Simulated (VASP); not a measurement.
# YSe (P1) in VASP: further runs

One crystal, YSe, is run at these levels: PBEsol; tasks: single point.

Everything below comes from runs of VASP 6.6.1. Logs are shortened: lines on timing, memory, paths and dates and some standing lists are left out, and cuts for length are marked.

## Step 1: The cell of the first run

The typed cell holds 2 atoms: a = 4.177 Å, b = 3.944 Å, c = 4.044 Å, α = 58.99°, β = 58.83°, γ = 59.01°.

## Step 2: Single point, PBEsol (cell sheared at random, sigma 0.03, atoms nudged by 0.01 Å)

File INCAR:

```
PREC     = Accurate       # precision mode
ENCUT    = 520            # plane-wave cutoff, eV
EDIFF    = 1E-7           # SCF threshold, eV
ISMEAR   = 0              # smearing method
SIGMA    = 0.15           # smearing width, eV
LREAL    = F              # projectors in reciprocal space
LASPH    = T              # aspherical terms in the spheres
NELM     = 100            # most SCF steps
ALGO     = Normal         # electronic algorithm
ISIF     = 2              # what is computed and relaxed
LWAVE    = F              # write WAVECAR
LCHARG   = T              # write CHGCAR
GGA      = PS             # functional
LELF     = T              # ELF
LVHAR    = T            
NBANDS   = 16             # bands
```

File KPOINTS:

```
regular mesh
0
Gamma
  10 10 10
```

File POSCAR:

```
YSe
1.0
   -0.0195983005      2.9762333149      2.9309541920
    2.7646513335      0.1005686377      2.8107872539
    2.8130282036      2.9044432469      0.0521917676
Y Se
1 1
Direct
   -0.0029913095     -0.0004953868      0.0016538640
    0.5029913095      0.5004953868      0.4983461360
```

Potentials or basis: VASP PAW PBE potentials, release 64 (Y_sv, Se).

The run is started by

```sh
cat potpaw_PBE.64/Y_sv/POTCAR potpaw_PBE.64/Se/POTCAR > POTCAR
mpirun -np 1 vasp_std > vasp.out
```

OUTCAR:

```text
PREC = Accurate
   ENCUT = 520
   EDIFF = 1E-7
   ISMEAR = 0
   LREAL = F
   LASPH = T
   NELM = 100
   ISIF = 2
   GGA = PS

 ion  position               nearest neighbor table
   1  0.997  1.000  0.002-   2 2.79   2 2.81   2 2.83   2 2.87   2 2.88   2 2.90
   2  0.503  0.500  0.498-   1 2.79   1 2.81   1 2.83   1 2.87   1 2.88   1 2.90

  LATTYP: Found a triclinic cell.
 ALAT       =     6.8339938169
 B/A-ratio  =     0.5756060398
 C/A-ratio  =     0.6112357044
 COS(alpha) =     0.0157451440
 COS(beta)  =     0.3231230756
 COS(gamma) =     0.8581963147

  Lattice vectors:

 A1 = (   2.7358727639,  -5.6795392864,   2.6384285482)
 A2 = (  -0.0483768701,  -2.8038746092,   2.7585954863)
 A3 = (   0.0195983005,  -2.9762333149,  -2.9309541920)

Analysis of symmetry for initial positions (statically):
=====================================================================
 Subroutine PRICEL returns:
 Original cell was already a primitive cell.

 Routine SETGRP: Setting up the symmetry group for a
 triclinic supercell.

 Subroutine GETGRP returns: Found  1 space group operations
 (whereof  1 operations were pure point group operations)
 out of a pool of  2 trial point group operations.

The static configuration has the point symmetry C_1 .

Analysis of symmetry for dynamics (positions and initial velocities):
=====================================================================
 Subroutine PRICEL returns:
 Original cell was already a primitive cell.

 Routine SETGRP: Setting up the symmetry group for a
 triclinic supercell.

 Subroutine GETGRP returns: Found  1 space group operations
 (whereof  1 operations were pure point group operations)
 out of a pool of  2 trial point group operations.

The dynamic configuration has the point symmetry C_1 .

 Subroutine INISYM returns: Found  1 space group operations
 (whereof  1 operations are pure point group operations),
 and found     1 'primitive' translations

----------------------------------------------------------------------------------------

                                     Primitive cell

  volume of cell :      45.9687

  direct lattice vectors                    reciprocal lattice vectors
    -0.019598300  2.976233315  2.930954192    -0.177479881  0.168865514  0.168524820
     2.764651333  0.100568638  2.810787254     0.181807433 -0.179380227  0.183367084
     2.813028204  2.904443247  0.052191768     0.175571483  0.177471829 -0.179039532

  length of vectors
     4.177181025  3.943847871  4.043716388     0.297347078  0.314411667  0.307207991

  position of ions in fractional coordinates (direct lattice)
     0.997008691  0.999504613  0.001653864
     0.502991309  0.500495387  0.498346136

  ion indices of the primitive-cell ions
   primitive index   ion index
                 1           1
                 2           2

----------------------------------------------------------------------------------------

 KPOINTS: regular mesh

Automatic generation of k-mesh.
 Grid dimensions read from file:
 generate k-points for:   10   10   10

 Generating k-lattice:

  Cartesian coordinates                     Fractional coordinates (reciprocal lattice)
    -0.017747988  0.016886551  0.016852482     0.100000000  0.000000000  0.000000000
     0.018180743 -0.017938023  0.018336708    -0.000000000  0.100000000 -0.000000000
     0.017557148  0.017747183 -0.017903953     0.000000000  0.000000000  0.100000000

  Length of vectors
     0.029734708  0.031441167  0.030720799

  Shift w.r.t. Gamma in fractional coordinates (k-lattice)
     0.000000000  0.000000000  0.000000000

 Subroutine IBZKPT returns following result:
 ===========================================

 Found    504 irreducible k-points:

 Following reciprocal coordinates:
            Coordinates               Weight
  0.000000  0.000000  0.000000      1.000000
  0.100000  0.000000 -0.000000      2.000000
  0.200000  0.000000 -0.000000      2.000000
  0.300000  0.000000  0.000000      2.000000
  0.400000  0.000000  0.000000      2.000000
  0.500000  0.000000  0.000000      1.000000
[... 16 lines left out ...]
 -0.400000  0.200000 -0.000000      2.000000
 -0.300000  0.200000 -0.000000      2.000000
 [... further k-points ...]
   k-points           NKPTS =    504   k-points in BZ     NKDIM =    504   number of bands    NBANDS=     16
   number of dos      NEDOS =    301   number of ions     NIONS =      2
   total plane-waves  NPLWV =  28800
   dimension x,y,z NGX =    32 NGY =   30 NGZ =   30
   dimension x,y,z NGXF=    64 NGYF=   60 NGZF=   60
   ions per type =               1   1
   NGX,Y,Z   is equivalent  to a cutoff of  12.74, 12.65, 12.33 a.u.
   NGXF,Y,Z  is equivalent  to a cutoff of  25.47, 25.29, 24.67 a.u.
 SYSTEM =  unknown system
   PREC   = accura    normal or accurate (medium, high low for compatibility)
   ISTART =      0    job   : 0-new  1-cont  2-samecut
   ICHARG =      2    charge: 1-file 2-atom 10-const
   ISPIN  =      1    spin polarized calculation?
   LNONCOLLINEAR =      F non collinear calculations
   LSORBIT =      F    spin-orbit coupling
   LASPH  =      T    aspherical Exc in radial PAW
   ENCUT  =  520.0 eV  38.22 Ry    6.18 a.u.   7.77  7.33  7.52*2*pi/ulx,y,z
   NELM   =    100;   NELMIN=  2; NELMDL= -5     # of ELM steps
   EDIFF  = 0.1E-06   stopping-criterion for ELM
   LREAL  =      F    real-space projection
   EDIFFG = 0.1E-05   stopping-criterion for IOM
   NSW    =      0    number of steps for IOM
   IBRION =     -1    ionic relax: 0-MD 1-quasi-New 2-CG
   NFREE  =      0    steps in history (QN), initial steepest desc. (CG)
   ISIF   =      2    stress and relaxation
   ISYM   =      2    0-nonsym 1-usesym 2-fastsym
   POTIM  = 0.5000    time-step for ionic-motion
   TEBEG  =    0.0;   TEEND  =   0.0 temperature during run
   PSTRESS=    0.0 pullay stress
   NELECT =      17.0000    total number of electrons
   NUPDOWN=      -1.0000    fix difference up-down
   EMIN   =  10.00;   EMAX   =-10.00  energy-range for DOS
   EFERMI =   0.00;   METHOD = LEGACY
   ISMEAR =     0;   SIGMA  =   0.15  broadening in eV -4-tet -1-fermi 0-gaus
   EFERMI_NEDOS =   21; number of points for ismear=-14 and -15
   IALGO  =     38    algorithm
   IMIX   =      4    mixing-type and parameters
     AMIX     =   0.40;   BMIX     =  1.00
     AMIX_MAG =   1.60;   BMIX_MAG =  1.00
  volume/ion in A,a.u.               =      22.98       155.11
  Fermi-wavevector in a.u.,A,eV,Ry     =   1.175088  2.220594 18.787352  1.380831
  Thomas-Fermi vector in A             =   2.311474
   LORBIT       =      0    0 simple, 1 ext, 2 COOP (PROOUT), +10 PAW based schemes
   GGA     = PS    functional components
   LHFCALC =     F    Hartree Fock is set to
   AEXX    =    0.0000 exact exchange contribution
   IVDW    =     0    specifies the selected vdW correction
   LEPSILON=     F    determine dielectric tensor
   LRPA    =     F    only Hartree local field effects (RPA)
 non-spin polarized calculation
 Gauss-broadening in eV      SIGMA  =   0.15
  energy-cutoff  :      520.00
  volume of cell :       45.97
 maximum number of plane-waves:      1261
   NGX = 15   NGY = 15   NGZ = 15

 number of electron      17.0000000 magnetization

 Free energy of the ion-electron system (eV)
  ---------------------------------------------------
  ext. energy  EPLUGINS =         0.00000000
  ---------------------------------------------------
  free energy    TOTEN  =       -14.36384084 eV

  energy without entropy =      -14.35192029  energy(sigma->0) =      -14.35788057

 E-fermi :   6.0788     XC(G=0): -10.4685

 val. band max:        6.0782726254   @ k =  -0.1000  -0.0000   0.1000
 cond. band min:       6.0840590899   @ k =   0.0000   0.0000   0.2000
 fundamental gap:      0.0057864645
 Fermi energy:         6.0787960979

 k-point     1 :       0.0000    0.0000    0.0000
  band No.  band energies     occupation
      1     -37.3964      2.00000
      2     -17.4072      2.00000
      3     -17.3972      2.00000
      4     -17.3651      2.00000
      5      -9.1703      2.00000
      6       2.9307      2.00000
[... 8 lines left out ...]
     15      12.2480      0.00000
     16      17.9523      0.00000

 k-point     2 :       0.1000    0.0000   -0.0000
  band No.  band energies     occupation
      1     -37.3948      2.00000
      2     -17.4384      2.00000
      3     -17.3978      2.00000
      4     -17.3678      2.00000
      5      -9.0738      2.00000
      6       2.2996      2.00000
[... 8 lines left out ...]
     15      12.6061      0.00000
     16      16.6108      0.00000

 k-point     3 :       0.2000    0.0000   -0.0000
  band No.  band energies     occupation
      1     -37.3907      2.00000
      2     -17.5192      2.00000
      3     -17.3990      2.00000
      4     -17.3740      2.00000
      5      -8.8134      2.00000
      6       1.1386      2.00000
[... 8 lines left out ...]
     15      13.2832      0.00000
     16      15.2515      0.00000

 k-point     4 :       0.3000    0.0000    0.0000
  band No.  band energies     occupation
      1     -37.3856      2.00000
      2     -17.6157      2.00000
      3     -17.4008      2.00000
      4     -17.3811      2.00000
      5      -8.4715      2.00000
      6       0.0819      2.00000
[... 8 lines left out ...]
     15      13.1476      0.00000
     16      14.1519      0.00000

 k-point     5 :       0.4000    0.0000    0.0000
  band No.  band energies     occupation
      1     -37.3815      2.00000
      2     -17.6913      2.00000
      3     -17.4025      2.00000
      4     -17.3865      2.00000
      5      -8.1726      2.00000
      6      -0.6498      2.00000
[... 8 lines left out ...]
     15      12.6351      0.00000
     16      13.0164      0.00000

 k-point     6 :       0.5000    0.0000    0.0000
  band No.  band energies     occupation
      1     -37.3799      2.00000
      2     -17.7196      2.00000
      3     -17.4034      2.00000
      4     -17.3884      2.00000
      5      -8.0516      2.00000
      6      -0.9143      2.00000
[... 8 lines left out ...]
     15      12.1039      0.00000
     16      12.1859      0.00000

 k-point     7 :       0.0000    0.1000    0.0000
  band No.  band energies     occupation
      1     -37.3943      2.00000
      2     -17.4146      2.00000
      3     -17.4065      2.00000
      4     -17.3886      2.00000
      5      -9.0658      2.00000
      6       2.5535      2.00000
[... 8 lines left out ...]
     15      12.7614      0.00000
     16      17.2678      0.00000

 k-point     8 :       0.1000    0.1000    0.0000
  band No.  band energies     occupation
      1     -37.3939      2.00000
      2     -17.4270      2.00000
      3     -17.4073      2.00000
      4     -17.3839      2.00000
      5      -9.0434      2.00000
      6       2.0523      2.00000
[... 8 lines left out ...]
     15      12.8148      0.00000
     16      16.5090      0.00000

 k-point     9 :       0.2000    0.1000    0.0000
  band No.  band energies     occupation
      1     -37.3908      2.00000
      2     -17.4898      2.00000
      3     -17.4119      2.00000
      4     -17.3830      2.00000
      5      -8.8577      2.00000
      6       1.2319      2.00000
[... 8 lines left out ...]
     15      13.4051      0.00000
     16      14.9291      0.00000
[... 172 lines left out ...]
 k-point    19 :       0.2000    0.2000    0.0000
  band No.  band energies     occupation
      1     -37.3875      2.00000
      2     -17.4907      2.00000
      3     -17.4328      2.00000
      4     -17.4123      2.00000
      5      -8.7649      2.00000
      6       0.7993      2.00000
[... 8 lines left out ...]
     15      14.1689      0.00000
     16      14.6605      0.00000

 k-point    20 :       0.3000    0.2000    0.0000
  band No.  band energies     occupation
      1     -37.3838      2.00000
      2     -17.5471      2.00000
      3     -17.4406      2.00000
      4     -17.4194      2.00000
      5      -8.5969      2.00000
      6       0.3923      2.00000
[... 8 lines left out ...]
     15      13.1639      0.00000
     16      14.3935      0.00000

 k-point    21 :       0.4000    0.2000    0.0000
  band No.  band energies     occupation
      1     -37.3796      2.00000
      2     -17.6090      2.00000
      3     -17.4447      2.00000
      4     -17.4312      2.00000
      5      -8.3905      2.00000
      6       0.0649      2.00000
[... 8 lines left out ...]
     15      12.5384      0.00000
     16      13.7326      0.00000

 k-point    22 :       0.5000    0.2000    0.0000
  band No.  band energies     occupation
      1     -37.3767      2.00000
      2     -17.6518      2.00000
      3     -17.4566      2.00000
      4     -17.4318      2.00000
      5      -8.2203      2.00000
      6      -0.2164      2.00000
[... 8 lines left out ...]
     15      12.2356      0.00000
     16      13.5758      0.00000

 k-point    23 :      -0.4000    0.2000   -0.0000
  band No.  band energies     occupation
      1     -37.3760      2.00000
      2     -17.6618      2.00000
      3     -17.4683      2.00000
      4     -17.4226      2.00000
      5      -8.1558      2.00000
      6      -0.3727      2.00000
[... 8 lines left out ...]
     15      13.1220      0.00000
     16      13.5445      0.00000

 k-point    24 :      -0.3000    0.2000   -0.0000
  band No.  band energies     occupation
      1     -37.3778      2.00000
      2     -17.6380      2.00000
      3     -17.4686      2.00000
      4     -17.4115      2.00000
      5      -8.2292      2.00000
      6      -0.2708      2.00000
[... 8 lines left out ...]
     15      13.3063      0.00000
     16      13.6188      0.00000

 [... further k-points ...]
[... 5 lines left out ...]
  --------------------------------------------------------------------------------------
  -------------------------------------------------------------------------------------
  Total        1.0513244     -0.7279847      0.0615077     -0.0668439     -0.2553520      0.1179415
  in kB       36.6424848    -25.3729184      2.1437668     -2.3297521     -8.8999477      4.1106922
  external PRESSURE =       4.4711111 kB  Pullay stress =       0.0000000 kB

 VOLUME and BASIS-vectors are now :
 -----------------------------------------------------------------------------
  energy-cutoff  :      520.00
  volume of cell :       45.97
      direct lattice vectors                 reciprocal lattice vectors
    -0.019598300  2.976233315  2.930954192    -0.177479881  0.168865514  0.168524820
     2.764651333  0.100568638  2.810787254     0.181807433 -0.179380227  0.183367084
     2.813028204  2.904443247  0.052191768     0.175571483  0.177471829 -0.179039532

 POSITION                                       TOTAL-FORCE (eV/Angst)
 -----------------------------------------------------------------------------------
      2.74839      3.07265      5.73167        -0.057878      0.048524      0.139483
      2.77570      2.99477      2.90704         0.057878     -0.048524     -0.139483
 -----------------------------------------------------------------------------------
    total drift:                               -0.000025      0.000015     -0.000033

  FREE ENERGIE OF THE ION-ELECTRON SYSTEM (eV)
  ---------------------------------------------------
  free  energy   TOTEN  =       -14.3638408409 eV

  energy  without entropy=      -14.3519202900  energy(sigma->0) =      -14.35788057
```

Wall time 6 min (1 thread of Intel Xeon Platinum 8259CL at 2.50GHz (Skylake/Cascade Lake), shared host); peak memory 0.54 GiB.

What came out:

| Quantity | Value |
| --- | --- |
| Free energy | -14.3638 eV |
| Pressure | 0.4 GPa |
| Largest force | 0.159 eV/Å |
| Band gap on the k mesh | none (metal or under the smearing width) |

Forces on the atoms (eV/Å):
```
Y   -0.058  0.049  0.139
Se   0.058 -0.049 -0.139
```

Levels at points of the mesh, in eV from the Fermi level:
| k point | band 6 | band 7 | band 8 | band 9 | band 10 | band 11 |
| --- | --- | --- | --- | --- | --- | --- |
| (0.00, 0.00, 0.00) | -3.15 | -2.98 | -2.81 | -0.60 | -0.25 | 0.01 |
| (0.50, 0.00, 0.00) | -6.99 | -4.90 | -4.63 | 1.84 | 1.86 | 2.33 |
| (0.00, 0.50, 0.00) | -6.93 | -5.19 | -5.04 | 1.58 | 2.30 | 2.52 |
| (0.50, 0.50, 0.00) | -5.49 | -3.91 | -3.81 | -2.24 | 1.59 | 2.42 |
| (0.00, 0.00, 0.50) | -6.96 | -5.11 | -4.82 | 1.67 | 2.13 | 2.23 |
| (0.50, 0.00, 0.50) | -5.58 | -3.89 | -3.70 | -2.24 | 1.60 | 2.44 |
| (0.00, 0.50, 0.50) | -5.39 | -4.15 | -3.69 | -2.25 | 1.77 | 2.50 |
| (0.50, 0.50, 0.50) | -6.99 | -4.98 | -4.66 | 1.79 | 1.81 | 2.37 |

Caveat: the PAW data sets were made with another functional, which shifts forces and pressure a little.

## Step 3: Single point, PBEsol (cell sheared at random, sigma 0.03, atoms nudged by 0.01 Å; relaxed back)

File INCAR:

```
ALGO     = Normal         # electronic algorithm
EDIFF    = 1E-7           # SCF threshold, eV
ENCUT    = 520            # plane-wave cutoff, eV
GGA      = PS             # functional
ISIF     = 2              # what is computed and relaxed
ISMEAR   = 0              # smearing method
LASPH    = True           # aspherical terms in the spheres
LCHARG   = False          # write CHGCAR
LREAL    = False          # projectors in reciprocal space
LWAVE    = False          # write WAVECAR
NBANDS   = 16             # bands
NELM     = 100            # most SCF steps
PREC     = Accurate       # precision mode
SIGMA    = 0.15           # smearing width, eV
```

File KPOINTS:

```
k-points
0
Gamma
  10 10 10
```

File POSCAR:

```
YSe
1.0
   -0.0002462402      2.8470602872      2.8471375429
    2.8446733603      0.0022513900      2.8445999757
    2.8455713952      2.8454257973      0.0014148277
Y Se
1 1
Direct
    0.0000003452     -0.0000040758     -0.0000064175
    0.4999996548      0.5000040758      0.5000064175
```

Potentials or basis: VASP PAW PBE potentials, release 64 (Y_sv, Se).

The run is started by

```sh
cat potpaw_PBE.64/Y_sv/POTCAR potpaw_PBE.64/Se/POTCAR > POTCAR
mpirun -np 1 vasp_std > vasp.out
```

Run time: 6.7 min. Hardware: 1 thread of Intel Xeon Platinum 8259CL at 2.50GHz (Skylake/Cascade Lake), shared host; peak memory 0.54 GiB.

The run converged. Its results:

| Quantity | Value |
| --- | --- |
| Free energy | -14.3888 eV |
| Pressure | 0.1 GPa |
| Band gap on the k mesh | none (metal or under the smearing width) |

Levels at points of the mesh, in eV from the Fermi level:
| k point | band 6 | band 7 | band 8 | band 9 | band 10 | band 11 |
| --- | --- | --- | --- | --- | --- | --- |
| (0.00, 0.00, 0.00) | -3.01 | -3.01 | -3.00 | -0.27 | -0.26 | -0.26 |
| (0.50, 0.00, 0.00) | -6.98 | -4.94 | -4.94 | 1.70 | 2.33 | 2.34 |
| (0.00, 0.50, 0.00) | -6.98 | -4.95 | -4.94 | 1.70 | 2.33 | 2.34 |
| (0.50, 0.50, 0.00) | -5.50 | -3.89 | -3.89 | -2.26 | 1.69 | 2.53 |
| (0.00, 0.00, 0.50) | -6.98 | -4.95 | -4.94 | 1.70 | 2.33 | 2.34 |
| (0.50, 0.00, 0.50) | -5.50 | -3.89 | -3.89 | -2.26 | 1.69 | 2.53 |
| (0.00, 0.50, 0.50) | -5.50 | -3.89 | -3.88 | -2.26 | 1.69 | 2.53 |
| (0.50, 0.50, 0.50) | -6.98 | -4.94 | -4.94 | 1.70 | 2.33 | 2.34 |

Caveat: the PAW data sets were made with another functional, which shifts forces and pressure a little.
